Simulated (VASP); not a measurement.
# Tl4SnSe3 (P1) in VASP: notebook, part 2 of 2

VASP 6.6.1. Earlier steps stand in the parts before.

### 3 Single point, PBEsol

File INCAR:

```
PREC = Accurate
ENCUT = 520
EDIFF = 1E-7
ISMEAR = -1
SIGMA = 0.05
LREAL = Auto
LASPH = True
NELM = 60
ALGO = Normal
ISIF = 2
LWAVE = False
LCHARG = False
GGA = PS
NBANDS = 190
```

File KPOINTS:

```
regular mesh
0
Gamma
  1 1 1
```

File POSCAR:

```
Tl4SnSe3
1.0
    7.6243197670      0.0000000000      0.0000000000
    0.0000000000      8.7006763100      0.0000000000
    0.0000000000      0.0000000000     10.1202762788
Tl Sn Se
16 4 12
Direct
    0.2092514544      0.6419500969      0.2916817603
    0.9071497801      0.2885292948      0.3468087138
    0.3198842749      0.1673662998      0.3488738749
    0.6880876144      0.8651626301      0.2757335791
    0.3693050772      0.8647488692      0.0958175423
    0.6382339866      0.1392075693      0.1040188994
    0.1626243439      0.3745800768      0.1338896254
    0.8692578751      0.6340196789      0.1526736976
    0.7283797335      0.1303576825      0.8300465095
    0.4147648704      0.8411185222      0.7925969390
    0.8058030339      0.6252272589      0.8091873951
    0.1439210360      0.3166995187      0.8169638627
    0.8094623768      0.3631441841      0.6429271119
    0.1521053727      0.6562018625      0.6276508491
    0.7460337674      0.8523360410      0.5894898356
    0.4089676319      0.1461380650      0.6348937344
    0.0500634826      0.0634203573      0.2108934520
    0.0641631011      0.0122059477      0.7074806856
    0.5327163766      0.5947698565      0.5068438705
    0.4823905755      0.5286140797     -0.0150687586
    0.0258514866     -0.0611906455      0.9803190868
    0.0147029510     -0.0943260007      0.4232097901
    0.4092168345      0.8467847484      0.4402943040
    0.1801603346      0.6435476738     -0.0639705856
    0.2103531920      0.3692356646      0.4966761639
    0.3630487813      0.1727107120     -0.0320248174
    0.5684703859      0.3778097107      0.2735696066
    0.4817216633      0.4843646459      0.7405034995
    0.8642607080      0.3729250330     -0.0107408135
    0.6744470533      0.1141520457      0.4751056066
    0.6658430070      0.8303607378     -0.0250586044
    0.8441015326      0.5785986998      0.4206110468
```

Potentials or basis: VASP PAW PBE potentials, release 64 (Tl_d, Sn_d, Se).

On the command line:

```sh
> cat potpaw_PBE.64/Tl_d/POTCAR potpaw_PBE.64/Sn_d/POTCAR potpaw_PBE.64/Se/POTCAR > POTCAR
> mpirun -np 1 vasp_gam > vasp.out
```

OUTCAR:

```text
PREC = Accurate
   ENCUT = 520
   EDIFF = 1E-7
   ISMEAR = -1
   LREAL = Auto
   LASPH = True
   NELM = 60
   ISIF = 2
   GGA = PS

 ion  position               nearest neighbor table
   1  0.209  0.642  0.292-  23 2.79   7 2.84   8 2.95   5 3.03  22 3.04  32 3.12  25 3.15  19 3.32
                            14 3.43  20 3.87   2 3.88  17 3.95   4 4.14
   2  0.907  0.289  0.347-  17 2.63  30 2.67  32 2.68  27 2.80  25 2.85   7 3.00  13 3.16   3 3.32
[... 474 lines left out ...]
  Total      103.0667879     96.6858000     89.6409809     -0.6069327      2.9870645      2.6768894
  in kB      245.9703961    230.7420752    213.9295115     -1.4484538      7.1286732      6.3884357
  external PRESSURE =     230.2139943 kB  Pullay stress =       0.0000000 kB

 VOLUME and BASIS-vectors are now :
 -----------------------------------------------------------------------------
  energy-cutoff  :      520.00
  volume of cell :      671.35
      direct lattice vectors                 reciprocal lattice vectors
     7.624319767  0.000000000  0.000000000     0.131159242  0.000000000  0.000000000
     0.000000000  8.700676310  0.000000000     0.000000000  0.114933594  0.000000000
     0.000000000  0.000000000 10.120276279     0.000000000  0.000000000  0.098811532

 POSITION                                       TOTAL-FORCE (eV/Angst)
 -----------------------------------------------------------------------------------
      1.59540      5.58540      2.95190         0.456508      0.053958      0.037628
      6.91640      2.51040      3.50980        -0.851186      0.723981      0.981214
      2.43890      1.45620      3.53070         2.637434     -1.674207     -0.758747
      5.24620      7.52750      2.79050         0.002710      0.460327      0.242357
      2.81570      7.52390      0.96970        -1.667204      0.149747      1.576634
      4.86610      1.21120      1.05270         1.518346      0.237284      1.094659
[... 24 lines left out ...]
      5.07660      7.22470      9.86668         1.674590     -0.347187      0.113990
      6.43570      5.03420      4.25670         0.894534      0.536399      0.705887
 -----------------------------------------------------------------------------------
    total drift:                                0.045098     -0.005156     -0.005473

  FREE ENERGIE OF THE ION-ELECTRON SYSTEM (eV)
  ---------------------------------------------------
  free  energy   TOTEN  =       -97.2535722977 eV

  energy  without entropy=      -97.1908343107  energy(sigma->0) =      -97.22220330
```

OSZICAR:

```text
N       E                     dE             d eps       ncg     rms          rms(c)
DAV:   1     0.483849134645E+04    0.48385E+04   -0.17670E+05   436   0.219E+03
DAV:   2     0.841087430592E+03   -0.39974E+04   -0.38567E+04   404   0.657E+02
DAV:   3     0.844150188199E+01   -0.83265E+03   -0.79243E+03   418   0.211E+02
DAV:   4    -0.947219140364E+02   -0.10316E+03   -0.98143E+02   432   0.723E+01
DAV:   5    -0.100097656698E+03   -0.53757E+01   -0.51513E+01   416   0.148E+01    0.339E+01
DAV:   6    -0.974465434216E+02    0.26511E+01   -0.74488E+00   440   0.848E+00    0.222E+01
DAV:   7    -0.974276914618E+02    0.18852E-01   -0.52815E+00   432   0.550E+00    0.382E+00
DAV:   8    -0.972460731746E+02    0.18162E+00   -0.10553E+00   432   0.328E+00    0.109E+00
DAV:   9    -0.972544783075E+02   -0.84051E-02   -0.19403E-01   408   0.860E-01    0.365E-01
DAV:  10    -0.972536276030E+02    0.85070E-03   -0.11558E-02   448   0.344E-01    0.187E-01
DAV:  11    -0.972536045496E+02    0.23053E-04   -0.16541E-03   448   0.103E-01    0.899E-02
DAV:  12    -0.972535712878E+02    0.33262E-04   -0.21596E-04   440   0.441E-02    0.315E-02
DAV:  13    -0.972535759248E+02   -0.46370E-05   -0.82761E-05   448   0.188E-02    0.164E-02
DAV:  14    -0.972535730082E+02    0.29166E-05   -0.54858E-06   416   0.693E-03    0.792E-03
DAV:  15    -0.972535725404E+02    0.46779E-06   -0.44398E-06   408   0.428E-03    0.248E-03
DAV:  16    -0.972535723449E+02    0.19550E-06   -0.26788E-07   296   0.139E-03    0.113E-03
DAV:  17    -0.972535722977E+02    0.47221E-07   -0.57233E-08   232   0.793E-04
   1 F= -.97253572E+02 E0= -.97222203E+02  d E =-.627380E-01
```

stdout:

```text
POSCAR found type information on POSCAR TlSnSe
 POSCAR found :  3 types and      32 ions
 scaLAPACK will be used
 -----------------------------------------------------------------------------
|                                                                             |
|                                                                             |
|     You enforced a specific xc type in the INCAR file but a different       |
|     I HOPE YOU KNOW WHAT YOU ARE DOING!                                     |
|                                                                             |
 -----------------------------------------------------------------------------

 LDA part: xc-table for (Slater+PW92), standard interpolation
 POSCAR, INCAR and KPOINTS ok, starting setup
 FFT: planning ... GRIDC
 FFT: planning ... GRID_SOFT
 FFT: planning ... GRID
 WAVECAR not read
 entering main loop
```

It took 3.8 min on 1 thread of Intel Xeon Platinum 8488C (Sapphire Rapids), shared host; peak memory 0.65 GiB.

Results:

```
Free energy            : -97.2536 eV
Pressure               : 23.0 GPa
Largest force          : 3.215 eV/Å
Band gap on the k mesh : 0.25 eV, direct
```

Forces on the atoms (eV/Å):
```
Tl   0.457  0.054  0.038
Tl  -0.851  0.724  0.981
Tl   2.637 -1.674 -0.759
Tl   0.003  0.460  0.242
Tl  -1.667  0.150  1.577
Tl   1.518  0.237  1.095
Tl   0.798  0.193 -0.434
Tl   0.115 -0.164 -1.047
Tl  -0.504 -0.882  0.050
Tl  -0.440  0.679 -0.851
Tl   1.313  0.565 -0.061
Tl  -0.718  1.034 -0.402
Tl   0.739 -0.725 -0.939
Tl  -0.695  0.435  0.022
Tl  -0.238 -0.342  1.062
Tl  -0.306 -0.235  0.922
Sn  -0.371 -1.511 -1.744
Sn   0.114 -0.138 -0.356
Sn  -0.753 -2.066 -1.254
Sn   1.170 -0.760  2.178
Se  -0.401 -0.067 -1.250
Se   1.228 -0.345  0.852
Se  -1.802  1.307  0.121
Se  -1.180 -0.381 -0.115
Se  -0.829  2.011  0.655
Se  -0.315 -0.138 -0.454
Se  -1.303  1.435  0.753
Se   0.395 -0.491 -0.106
Se  -1.239 -0.394 -0.242
Se   0.556  0.840 -1.353
Se   1.675 -0.347  0.114
Se   0.895  0.536  0.706
```

Levels at points of the mesh, in eV from the valence-band top:
```csv
k point,band 164,band 165,band 166,band 167,band 168,band 169,band 170,band 171,band 172,band 173
"(0.00, 0.00, 0.00)",-1.14,-0.77,-0.75,-0.38,0.00,0.25,0.31,0.59,0.64,0.68
```

Caveat: the k mesh is coarse (spacing up to 0.82 Å⁻¹), so the values aren't converged; so large a pressure means that the cell lies far from this level's equilibrium, or that cutoff or potentials fall short; the potentials were made for another functional, which shifts forces and pressure; spin-orbit coupling is left out, which as a rule narrows the gap of such compounds by several tenths of an eV; an odd mesh through Γ misses points on the zone boundary, where band edges often lie.

### 4 Single point, PBEsol

INCAR, as its differences from that of step 3:

```diff
@@ -7,3 +7,3 @@
 LASPH = True
-NELM = 60
+NELM = 80
 ALGO = Normal
```

File KPOINTS:

```
Automatic mesh
0
Gamma
  1 1 1
```

File POSCAR:

```
Tl4SnSe3
1.0
    7.6243197670      0.0000000000      0.0000000000
    0.0000000000      8.7006763100      0.0000000000
    0.0000000000      0.0000000000     10.1202762788
Tl Sn Se
16 4 12
Direct
    0.2036378388      0.6152510229      0.3140131665
    0.8635524481      0.3683391826      0.2682140216
    0.3586811786      0.1532754412      0.3467790704
    0.6742765463      0.8238669897      0.2758323906
    0.3451980085      0.8836784321      0.1460039192
    0.5909117322      0.1648147740      0.0949776442
    0.1965683557      0.3150214883      0.1290280981
    0.9276368537      0.6898199388      0.1071413438
    0.7601071541      0.0867978503      0.8309160509
    0.3306655645      0.8439573820      0.8000275661
    0.8252146017      0.6176876151      0.7920633567
    0.1774322223      0.4036352894      0.8121517411
    0.8075736837      0.3563745954      0.6028590359
    0.1004417474      0.6531791090      0.6278781157
    0.7015970163      0.8594389371      0.6558318980
    0.4723700094      0.1250592438      0.6163369288
   -0.0613300615      0.0362270689      0.1480097933
    0.0687930223      0.0896367101      0.6699224224
    0.4583622024      0.5818283338      0.5922071527
    0.5730084956      0.4964556600      0.0785848111
    0.0533686955     -0.0855105941      0.9233641200
    0.0641368692     -0.0561910342      0.4547701933
    0.4042852470      0.8374521405      0.4631296489
    0.2298565713      0.6074240452     -0.0040512728
    0.1595945654      0.3216876367      0.4776845875
    0.3677049344      0.1403224251     -0.0957977800
    0.5425008560      0.4411036411      0.3921928503
    0.5262502259      0.4002332550      0.8042665808
    0.8702284535      0.3742237826     -0.0508187707
    0.7846601642      0.0935789324      0.4195438823
    0.6530812128      0.8132126455     -0.0345148680
    0.8793046731      0.6014474983      0.4401362055
```

On the command line:

```sh
> cat potpaw_PBE.64/Tl_d/POTCAR potpaw_PBE.64/Sn_d/POTCAR potpaw_PBE.64/Se/POTCAR > POTCAR
> mpirun -np 1 vasp_gam > vasp.out
```

It took 2.9 min on 1 thread of Intel Xeon Platinum 8488C (Sapphire Rapids), shared host; peak memory 0.66 GiB.

It converged, with:

```yaml
Free_energy: -98.6256 eV
Pressure: 21.2 GPa
Largest_force: 2.595 eV/Å
Band_gap_on_the_k_mesh: 0.28 eV, direct
```

Forces on the atoms (eV/Å):
```
Tl   0.483 -0.517  0.027
Tl  -0.016 -0.690  0.099
Tl   1.723 -1.109 -0.795
Tl   0.288 -0.335  1.285
Tl  -0.941  0.199 -0.558
Tl   0.383 -0.263  1.146
Tl   0.271  0.101 -0.387
Tl   0.128 -0.549  0.373
Tl  -0.165  1.366  1.482
Tl   1.916 -0.766 -0.540
Tl  -0.700 -0.326  1.634
Tl  -0.433 -1.267 -0.990
Tl   0.178 -0.916  0.058
Tl   0.838  0.653 -0.249
Tl  -0.317 -0.507 -2.525
Tl  -0.440  0.830  0.081
Sn   0.589 -0.252  0.437
Sn   0.957  1.118  0.288
Sn   0.316 -0.256  0.953
Sn  -0.517  0.379 -0.618
Se  -0.956  0.424  0.413
Se  -0.449 -0.448 -0.877
Se  -0.292  0.946 -0.617
Se   1.494  0.740 -1.157
Se  -1.105  1.605  0.602
Se  -0.716 -0.348 -0.210
Se  -0.146 -0.417 -0.775
Se   0.315  0.347  1.223
Se  -0.586 -0.835  0.745
Se  -0.902 -0.754  0.264
Se  -0.295  0.148 -0.159
Se  -0.903  1.695 -0.653
```

Stress tensor (GPa, compression positive):
```
22.30 -1.81 -1.26
-1.81 21.45  1.00
-1.26  1.00 19.79
```

Levels at points of the mesh, in eV from the valence-band top:
```tsv
k point	band 165	band 166	band 167	band 168	band 169	band 170	band 171	band 172
(0.00, 0.00, 0.00)	-0.61	-0.38	-0.18	0.00	0.28	0.50	0.66	0.96
```

Caveat: the k mesh is coarse (spacing up to 0.82 Å⁻¹), so the values aren't converged; so large a pressure means that the cell lies far from this level's equilibrium, or that cutoff or potentials fall short; the potentials were made for another functional, which shifts forces and pressure; spin-orbit coupling is left out, which as a rule narrows the gap of such compounds by several tenths of an eV; an odd mesh through Γ misses points on the zone boundary, where band edges often lie.

### 5 Single point, PBEsol

File INCAR:

```
SYSTEM = Tl4SnSe3
ALGO = Normal
EDIFF = 1E-6
ENCUT = 520
GGA = PS
ISIF = 2
ISMEAR = -1
LASPH = .TRUE.
LCHARG = .TRUE.
LELF = .TRUE.
LREAL = Auto
LVHAR = .TRUE.
LWAVE = .FALSE.
NBANDS = 190
NELM = 100
PREC = Accurate
SIGMA = 0.05
```

File KPOINTS:

```
k-points
0
G
  1 1 1
  0 0 0
```

File POSCAR:

```
Tl4SnSe3
1.0
    7.6243197670      0.0000000000      0.0000000000
    0.0000000000      8.7006763100      0.0000000000
    0.0000000000      0.0000000000     10.1202762788
Tl Sn Se
16 4 12
Direct
    0.2428413362      0.5907241939      0.3602964879
    0.8786882246      0.3247563637      0.2735399631
    0.2586722567      0.1130601766      0.3009700443
    0.6691482199      0.8382796624      0.2854467527
    0.3241731821      0.8428425261      0.1174967923
    0.5720116854      0.1557005400      0.1115285758
    0.2321125102      0.3710860955      0.1131194415
    0.9880356845      0.6602360317      0.1384053124
    0.7992450719      0.1043711969      0.7760262451
    0.3611600883      0.9109521740      0.7753444455
    0.8034683994      0.6216643175      0.8316571374
    0.1710316513      0.3940843077      0.8108671912
    0.8169778013      0.3971990081      0.6073055548
    0.1382680727      0.6613393942      0.6400022906
    0.6881663100      0.8304296979      0.6319985565
    0.4218868172      0.2062368414      0.6272061973
   -0.0218642456      0.0781318573      0.0986633144
    0.0920737878     -0.0109301848      0.5947268468
    0.4848039055      0.5336481711      0.6842599756
    0.5880918085      0.5591979091      0.0958471857
   -0.0046430372     -0.1504365814      0.9275833724
   -0.0448958085     -0.0577196510      0.3834875544
    0.4185816043      0.8636110266      0.4654714822
    0.3226386189      0.6353184285     -0.0713913316
    0.1560008022      0.3054934933      0.4900557913
    0.2518519761      0.1051527453     -0.0512535415
    0.5203874078      0.3418010157      0.4060462271
    0.5351821703      0.3455018774      0.9076827299
    0.8887219066      0.3448007825     -0.0478741871
    0.7432400756      0.1593784150      0.4554025871
    0.6396767383      0.8881953224     -0.0392775838
    0.8738222167      0.6117800284      0.4355809939
```

On the command line:

```sh
> cat potpaw_PBE.64/Tl_d/POTCAR potpaw_PBE.64/Sn_d/POTCAR potpaw_PBE.64/Se/POTCAR > POTCAR
> mpirun -np 1 vasp_gam > vasp.out
```

It took 2.7 min on 1 thread of Intel Xeon Platinum 8488C (Sapphire Rapids), shared host; peak memory 0.66 GiB.

The run converged. Its results:

```yaml
Free_energy: -99.4159 eV
Pressure: 20.9 GPa
Largest_force: 2.280 eV/Å
Band_gap_on_the_k_mesh: 0.64 eV, direct
```

Forces in eV/Å, atoms in the order of the input:
```
Tl   0.588  0.223 -0.233
Tl  -0.030  1.944 -0.461
Tl   1.204 -0.697  0.471
Tl  -0.801 -0.507 -1.383
Tl   0.205  0.600  0.561
Tl   0.330 -0.292  0.836
Tl   0.217  0.825  0.181
Tl  -0.671 -0.459  0.481
Tl  -0.007  0.369  0.556
Tl   0.608 -0.541  0.578
Tl  -0.312 -0.498  1.079
Tl  -0.111 -1.701 -0.610
Tl   0.817 -0.736  0.794
Tl  -0.849  0.337 -0.309
Tl   0.943  0.297 -0.503
Tl   0.825 -1.467  1.538
Sn  -0.919 -0.647 -0.444
Sn   0.392  0.689  1.499
Sn   0.082  0.033  0.143
Sn   0.607 -0.054 -0.093
Se   0.752  0.703 -0.560
Se   1.259 -0.639 -0.811
Se  -1.672  0.474 -0.961
Se  -0.284  0.801 -0.383
Se  -1.936  0.433 -0.919
Se  -0.140  0.710 -0.278
Se   0.342  1.174 -0.128
Se   0.047  0.326 -0.402
Se   0.262  0.098  0.438
Se  -1.016 -1.669 -0.192
Se  -0.146 -0.634  0.266
Se  -0.584  0.506 -0.752
```

Stress tensor (GPa, compression positive):
```
20.45  0.84  1.52
 0.84 21.85  1.24
 1.52  1.24 20.34
```

Levels at points of the mesh, in eV from the valence-band top:
```tsv
k point	band 164	band 165	band 166	band 167	band 168	band 169	band 170	band 171	band 172	band 173
(0.00, 0.00, 0.00)	-0.52	-0.42	-0.22	-0.14	0.00	0.64	0.71	0.97	1.04	1.12
```

Caveat: the k mesh is coarse (spacing up to 0.82 Å⁻¹), so the values aren't converged; so large a pressure means that the cell lies far from this level's equilibrium, or that cutoff or potentials fall short; the potentials were made for another functional, which shifts forces and pressure; spin-orbit coupling is left out, which as a rule narrows the gap of such compounds by several tenths of an eV; an odd mesh through Γ misses points on the zone boundary, where band edges often lie.
